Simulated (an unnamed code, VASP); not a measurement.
# Cross-check of Cu2O between VASP and the unnamed code

Wanted: the spread between two codes on one cell, functional and k mesh. The cell is taken from a series of runs on this material, whose earlier steps may have relaxed or scaled it; both programs get it as it stands.

Program: the unnamed code. Level of theory: plane waves, with VASP 6.6.1 beside it; zone-centre phonons at PBEsol. Results are calculated unless marked as measured.

**1. The structure**

The structure is cubic, space group Pn-3m (No. 224). The conventional cell has a = 4.260 Å, b = 4.260 Å, c = 4.260 Å, α = 90.00°, β = 90.00°, γ = 90.00°. Cu has 2 O at 1.84 Å nearest. O has 4 Cu at 1.84 Å nearest. Farther neighbours and most contacts between anions are not listed.

Structure file:

```
Cu O
1.0
     4.26000    0.00000    0.00000
     0.00000    4.26000    0.00000
     0.00000    0.00000    4.26000
Cu O
4 2
Cartesian
  1.0650 1.0650 1.0650
  1.0650 3.1950 3.1950
  3.1950 3.1950 1.0650
  3.1950 1.0650 3.1950
  0.0000 0.0000 0.0000
  2.1300 2.1300 2.1300
```

**2. VASP: zone-centre phonons, PBEsol**

Second derivatives magnify differences that forces hide, and they need a tight electronic threshold.

Lines of VASP's logs that name or quote its potential files are left out.

File INCAR:

```
SYSTEM = Cu2O
PREC = Accurate
ENCUT = 520
EDIFF = 1E-08
NELM = 100
ISMEAR = 0
SIGMA = 0.01
LREAL = .FALSE.
ALGO = Normal
GGA = PS
NBANDS = 34
LASPH = .TRUE.
LORBIT = 11
LWAVE = .FALSE.
LCHARG = .FALSE.
KPAR = 2
ISIF = 2
IBRION = 8
LEPSILON = .TRUE.
```

File POSCAR:

```
Cu2O
1.0
    4.2600000000      0.0000000000      0.0000000000
    0.0000000000      4.2600000000      0.0000000000
    0.0000000000      0.0000000000      4.2600000000
Cu O
4 2
Direct
    0.2500000000      0.2500000000      0.2500000000
    0.2500000000      0.7500000000      0.7500000000
    0.7500000000      0.7500000000      0.2500000000
    0.7500000000      0.2500000000      0.7500000000
    0.0000000000      0.0000000000      0.0000000000
    0.5000000000      0.5000000000      0.5000000000
```

File KPOINTS:

```
Automatic mesh
0
Gamma
6 6 6
0 0 0
```

Potentials, in the order of the species: Cu and O (PBE family, release 64).

Launch:

```bash
$ mpirun -np 2 vasp_std
```

Numbers of over 12 decimals in the logs are rounded to 6 here.

Log:

```text
[banner, memory and clock lines left out]
running    2 mpi-ranks, on    1 nodes
 distrk:  each k-point on    1 cores,    2 groups
 distr:  one band on    1 cores,    1 groups

 POSCAR found type information on POSCAR CuO
 POSCAR found :  2 types and       6 ions
|                                                                             |
|               ----> ADVICE to this user running VASP <----                  |
|                                                                             |
|     You enforced a specific xc type in the INCAR file but a different       |
|     [... a line on the potential file left out ...]
|     I HOPE YOU KNOW WHAT YOU ARE DOING!                                     |
|                                                                             |

 LDA part: xc-table for (Slater+PW92), standard interpolation
 POSCAR, INCAR and KPOINTS ok, starting setup
 FFT: planning ... GRIDC
 FFT: planning ... GRID_SOFT
 FFT: planning ... GRID
 WAVECAR not read
 entering main loop
       N       E                     dE             d eps       ncg     rms          rms(c)
DAV:   1     0.536207254820E+03    0.53621E+03   -0.25558E+04  1360   0.259E+03
DAV:   2     0.596411862887E+02   -0.47657E+03   -0.46162E+03  1370   0.479E+02
DAV:   3    -0.298263388377E+02   -0.89468E+02   -0.86140E+02  1876   0.229E+02
DAV:   4    -0.361621966665E+02   -0.63359E+01   -0.62287E+01  2084   0.682E+01
DAV:   5    -0.362329028883E+02   -0.70706E-01   -0.70614E-01  1922   0.894E+00    0.193E+01
DAV:   6    -0.338662649893E+02    0.23666E+01   -0.70249E+01  1754   0.158E+02    0.135E+01
DAV:   7    -0.298834805285E+02    0.39828E+01   -0.16616E+01  1776   0.101E+02    0.329E+00
DAV:   8    -0.299949718975E+02   -0.11149E+00   -0.22042E+00  1848   0.964E+00    0.158E+00
DAV:   9    -0.299691128694E+02    0.25859E-01   -0.13931E-01  1914   0.490E+00    0.886E-01
DAV:  10    -0.299567709983E+02    0.12342E-01   -0.70425E-02  1884   0.491E+00    0.277E-01
DAV:  11    -0.299554576971E+02    0.13133E-02   -0.70786E-03  2080   0.109E+00    0.500E-02
DAV:  12    -0.299554534356E+02    0.42615E-05   -0.71510E-04  1676   0.270E-01    0.316E-02
DAV:  13    -0.299554503919E+02    0.30437E-05   -0.22042E-04  1800   0.229E-01    0.153E-02
DAV:  14    -0.299554468752E+02    0.35167E-05   -0.22205E-05  1904   0.102E-01    0.443E-03
DAV:  15    -0.299554466761E+02    0.19906E-06   -0.11046E-06  2062   0.152E-02    0.248E-03
DAV:  16    -0.299554466482E+02    0.27908E-07   -0.50720E-07  1846   0.522E-03    0.263E-04
DAV:  17    -0.299554466574E+02   -0.91650E-08   -0.42026E-08  1202   0.207E-03
   1 F= -.29955447E+02 E0= -.29955447E+02  d E =-.251112E-38
 Linear response reoptimize wavefunctions to high precision
DAV:   1    -0.299554466742E+02   -0.16821E-07   -0.17456E-09   784   0.559E-04
DAV:   2    -0.299554466744E+02   -0.19736E-09   -0.12393E-09   768   0.333E-04
DAV:   3    -0.299554466744E+02    0.13642E-10   -0.41651E-10   746   0.209E-04
 Linear response G [H, r] |phi>, progress :
  Direction:   1
       N       E                     dE             d eps       ncg     rms
RMM:   1    -0.159620928141E+03   -0.15962E+03   -0.42184E+02  2016   0.381E+02
RMM:   2    -0.153775245590E+03    0.58457E+01   -0.25023E+01  1719   0.808E+01
RMM:   3    -0.158164168867E+03   -0.43889E+01   -0.19666E+01  2100   0.301E+01
RMM:   4    -0.158642739584E+03   -0.47857E+00   -0.14743E+00  2068   0.609E+00
RMM:   5    -0.158680562519E+03   -0.37823E-01   -0.16923E-01  2164   0.173E+00
RMM:   6    -0.158684701171E+03   -0.41387E-02   -0.22374E-02  2248   0.491E-01
RMM:   7    -0.158685603248E+03   -0.90208E-03   -0.37072E-03  2199   0.168E-01
RMM:   8    -0.158685719312E+03   -0.11606E-03   -0.74009E-04  2213   0.670E-02
RMM:   9    -0.158685738403E+03   -0.19091E-04   -0.22837E-04  2195   0.326E-02
RMM:  10    -0.158685744127E+03   -0.57234E-05   -0.17257E-04  2108   0.222E-02
RMM:  11    -0.158685743364E+03    0.76244E-06   -0.14785E-04  1974   0.179E-02
RMM:  12    -0.158685743987E+03   -0.62315E-06   -0.15013E-04  1781   0.179E-02
RMM:  13    -0.158685744331E+03   -0.34327E-06   -0.15266E-04  1731   0.180E-02
RMM:  14    -0.158685744850E+03   -0.51982E-06   -0.15765E-04  1730   0.179E-02
 Linear response G [H, r] |phi>, progress :
  Direction:   2
       N       E                     dE             d eps       ncg     rms
RMM:   1    -0.159027307697E+03   -0.15903E+03   -0.41545E+02  2063   0.380E+02
RMM:   2    -0.156360226466E+03    0.26671E+01   -0.25616E+01  1706   0.780E+01
RMM:   3    -0.160418149605E+03   -0.40579E+01   -0.19403E+01  2117   0.299E+01
RMM:   4    -0.160917205329E+03   -0.49906E+00   -0.14257E+00  2072   0.610E+00
RMM:   5    -0.160954084566E+03   -0.36879E-01   -0.16436E-01  2186   0.179E+00
RMM:   6    -0.160958260990E+03   -0.41764E-02   -0.22426E-02  2242   0.503E-01
[...]
RMM:  10    -0.240431092230E+01   -0.16973E-06   -0.65719E-07  1750   0.234E-03
RMM:  11    -0.240431093431E+01   -0.12006E-07   -0.23446E-07  1592   0.117E-03
RMM:  12    -0.240431094889E+01   -0.14585E-07   -0.34538E-07  1408   0.981E-04
RMM:  13    -0.240431095474E+01   -0.58472E-08   -0.39615E-07  1283   0.912E-04
RMM:  14    -0.240431095594E+01   -0.12003E-08   -0.40423E-07  1189   0.968E-04
RMM:  15    -0.240431095629E+01   -0.35248E-09   -0.40626E-07  1234   0.969E-04
[...]
RMM:  11    -0.197800885097E+01   -0.22614E-04   -0.26421E-06  4425   0.259E-03    0.415E-04
RMM:  12    -0.197801781779E+01   -0.89668E-05   -0.25883E-06  4116   0.149E-03    0.804E-05
RMM:  13    -0.197802163574E+01   -0.38180E-05   -0.27870E-06  4504   0.113E-03    0.346E-05
RMM:  14    -0.197802236716E+01   -0.73142E-06   -0.27962E-06  3868   0.103E-03    0.130E-05
RMM:  15    -0.197802310670E+01   -0.73954E-06   -0.27811E-06  3549   0.105E-03    0.794E-06
 change of polarisation eV/A/(eV/A) component  2 :    -0.332     3.818    -0.209
 dielectric tensor                  component  2 :    -0.777     9.937    -0.490
 Linear response to external field, progress :
  Direction:   3
       N       E                     dE             d eps       ncg     rms          rms(c)
RMM:   1    -0.904916976229E+00   -0.90492E+00   -0.40286E+00  3043   0.327E+01
RMM:   2    -0.176225270734E+01   -0.85734E+00    0.15903E+00  3388   0.707E+00    0.151E+00
RMM:   3    -0.188341694173E+01   -0.12116E+00    0.41011E-01  3464   0.362E+00    0.865E-01
RMM:   4    -0.196975264085E+01   -0.86336E-01   -0.37425E-02  3880   0.221E+00    0.106E-01
RMM:   5    -0.197292768053E+01   -0.31750E-02    0.53716E-04  3922   0.879E-01    0.741E-02
RMM:   6    -0.197567144909E+01   -0.27438E-02   -0.81994E-04  3692   0.399E-01    0.364E-02
RMM:   7    -0.197775499569E+01   -0.20835E-02   -0.32054E-04  3665   0.201E-01    0.817E-03
RMM:   8    -0.197789885432E+01   -0.14386E-03   -0.20258E-04  4354   0.846E-02    0.555E-03
RMM:   9    -0.197812400412E+01   -0.22515E-03   -0.16467E-05  4311   0.202E-02    0.254E-03
RMM:  10    -0.197798353173E+01    0.14047E-03   -0.17434E-07  4340   0.841E-03    0.904E-04
RMM:  11    -0.197800586677E+01   -0.22335E-04    0.74751E-07  4421   0.259E-03    0.416E-04
RMM:  12    -0.197801548616E+01   -0.96194E-05    0.15766E-06  4090   0.149E-03    0.863E-05
RMM:  13    -0.197801918936E+01   -0.37032E-05    0.17459E-06  4503   0.113E-03    0.338E-05
RMM:  14    -0.197801996947E+01   -0.78012E-06    0.17233E-06  3908   0.103E-03    0.146E-05
RMM:  15    -0.197802080288E+01   -0.83340E-06    0.16836E-06  3671   0.104E-03    0.863E-06
 change of polarisation eV/A/(eV/A) component  3 :    -0.219    -0.322     3.818
 dielectric tensor                  component  3 :    -0.513    -0.755     9.937
 Linear response DOF=           2
 Linear response progress:
  Degree of freedom:   1/  2
       N       E                     dE             d eps       ncg     rms          rms(c)
RMM:   1    -0.248586079388E+00   -0.24859E+00   -0.29643E-01  7191   0.654E+00
RMM:   2    -0.243123609679E+00    0.54625E-02   -0.11554E-02  5886   0.128E+00    0.157E-01
RMM:   3    -0.243597978090E+00   -0.47437E-03   -0.29703E-03  6974   0.351E-01    0.984E-02
RMM:   4    -0.243925252474E+00   -0.32727E-03   -0.41557E-04  6952   0.133E-01    0.136E-02
RMM:   5    -0.243893510596E+00    0.31742E-04   -0.14476E-05  7109   0.285E-02    0.679E-03
RMM:   6    -0.243896609483E+00   -0.30989E-05   -0.77336E-06  6338   0.872E-03    0.392E-03
RMM:   7    -0.243898807790E+00   -0.21983E-05   -0.32057E-06  6002   0.999E-03    0.232E-03
RMM:   8    -0.243897992972E+00    0.81482E-06   -0.80022E-07  5971   0.638E-03    0.425E-04
RMM:   9    -0.243893750009E+00    0.42430E-05   -0.78113E-08  7397   0.228E-03    0.241E-04
RMM:  10    -0.243892889218E+00    0.86079E-06   -0.59044E-07  7482   0.714E-04    0.163E-04
RMM:  11    -0.243892082338E+00    0.80688E-06   -0.48159E-08  7371   0.466E-04    0.954E-05
RMM:  12    -0.243891898037E+00    0.18430E-06   -0.95294E-07  6855   0.451E-04    0.529E-05
RMM:  13    -0.243891626897E+00    0.27114E-06   -0.47888E-07  8222   0.444E-04    0.120E-05
RMM:  14    -0.243891581195E+00    0.45702E-07   -0.64661E-07  8432   0.386E-04    0.967E-06
RMM:  15    -0.243891488523E+00    0.92672E-07   -0.28264E-07  7870   0.376E-04    0.809E-06
RMM:  16    -0.243891452446E+00    0.36078E-07   -0.45191E-07  8766   0.379E-04    0.202E-06
RMM:  17    -0.243891426509E+00    0.25937E-07   -0.29782E-07  9140   0.374E-04    0.785E-07
RMM:  18    -0.243891422437E+00    0.40714E-08   -0.33799E-07  7467   0.371E-04    0.960E-08
 first order change of Fermi-energy  -0.11768E-03
 force on displaced ion       1 direction 1 :  -9.448  -7.728  -7.728
 Born effective charge ion    1 direction 1 :   0.852   0.403   0.403
 Linear response progress:
  Degree of freedom:   2/  2
       N       E                     dE             d eps       ncg     rms          rms(c)
RMM:   1    -0.372940960336E+00   -0.37294E+00    0.44047E-01  7499   0.477E+00
RMM:   2    -0.361982135826E+00    0.10959E-01   -0.22819E-02  4057   0.177E+00    0.141E-01
RMM:   3    -0.364018981294E+00   -0.20368E-02   -0.87613E-03  4903   0.590E-01    0.742E-02
RMM:   4    -0.364480590535E+00   -0.46161E-03   -0.98785E-04  4364   0.327E-01    0.816E-02
RMM:   5    -0.365147314823E+00   -0.66672E-03   -0.37009E-04  4385   0.187E-01    0.164E-02
RMM:   6    -0.365212961029E+00   -0.65646E-04   -0.19623E-04  5687   0.690E-02    0.810E-03
RMM:   7    -0.365183752513E+00    0.29209E-04   -0.41185E-06  5304   0.156E-02    0.706E-03
RMM:   8    -0.365171501987E+00    0.12251E-04   -0.15910E-06  5467   0.826E-03    0.172E-03
RMM:   9    -0.365151392785E+00    0.20109E-04    0.11878E-08  5595   0.413E-03    0.562E-04
RMM:  10    -0.365146795399E+00    0.45974E-05    0.22759E-07  5649   0.165E-03    0.367E-04
RMM:  11    -0.365146307748E+00    0.48765E-06   -0.58619E-08  4964   0.794E-04    0.109E-04
RMM:  12    -0.365145960382E+00    0.34737E-06    0.22065E-08  5561   0.587E-04    0.473E-05
RMM:  13    -0.365145854069E+00    0.10631E-06   -0.44610E-07  5905   0.517E-04    0.257E-05
RMM:  14    -0.365145827193E+00    0.26876E-07   -0.42497E-07  5613   0.465E-04    0.131E-05
RMM:  15    -0.365145732201E+00    0.94992E-07   -0.47103E-07  6446   0.467E-04    0.183E-06
RMM:  16    -0.365145684190E+00    0.48011E-07   -0.43661E-07  6724   0.455E-04    0.243E-06
RMM:  17    -0.365145716580E+00   -0.32391E-07   -0.46982E-07  6785   0.450E-04    0.238E-07
RMM:  18    -0.365145719010E+00   -0.24296E-08   -0.47053E-07  6248   0.449E-04    0.241E-07
RMM:  19    -0.365145717744E+00    0.12659E-08   -0.47271E-07  5113   0.449E-04    0.369E-08
 first order change of Fermi-energy   0.14931E-03
 force on displaced ion       5 direction 1 : -16.987  -0.000  -0.000
 Born effective charge ion    5 direction 1 :  -1.718   0.000   0.000
 Born effective charges drift removed
 Linear response finished
```

(Part 1 of 3 ends here.)

[Lines on the potential files, build, host, timing and source positions are cut from VASP's logs without a mark.]

[Logs are printed without paths, hosts, clocks, repeated set-up lines and the standing remarks that a program may print on its own settings, such as how far it seeks lower states.]

[Hosts, paths, dates, database ids (printed as entryN), source tags and the programs' standing remarks are cut or masked in the printed files.]
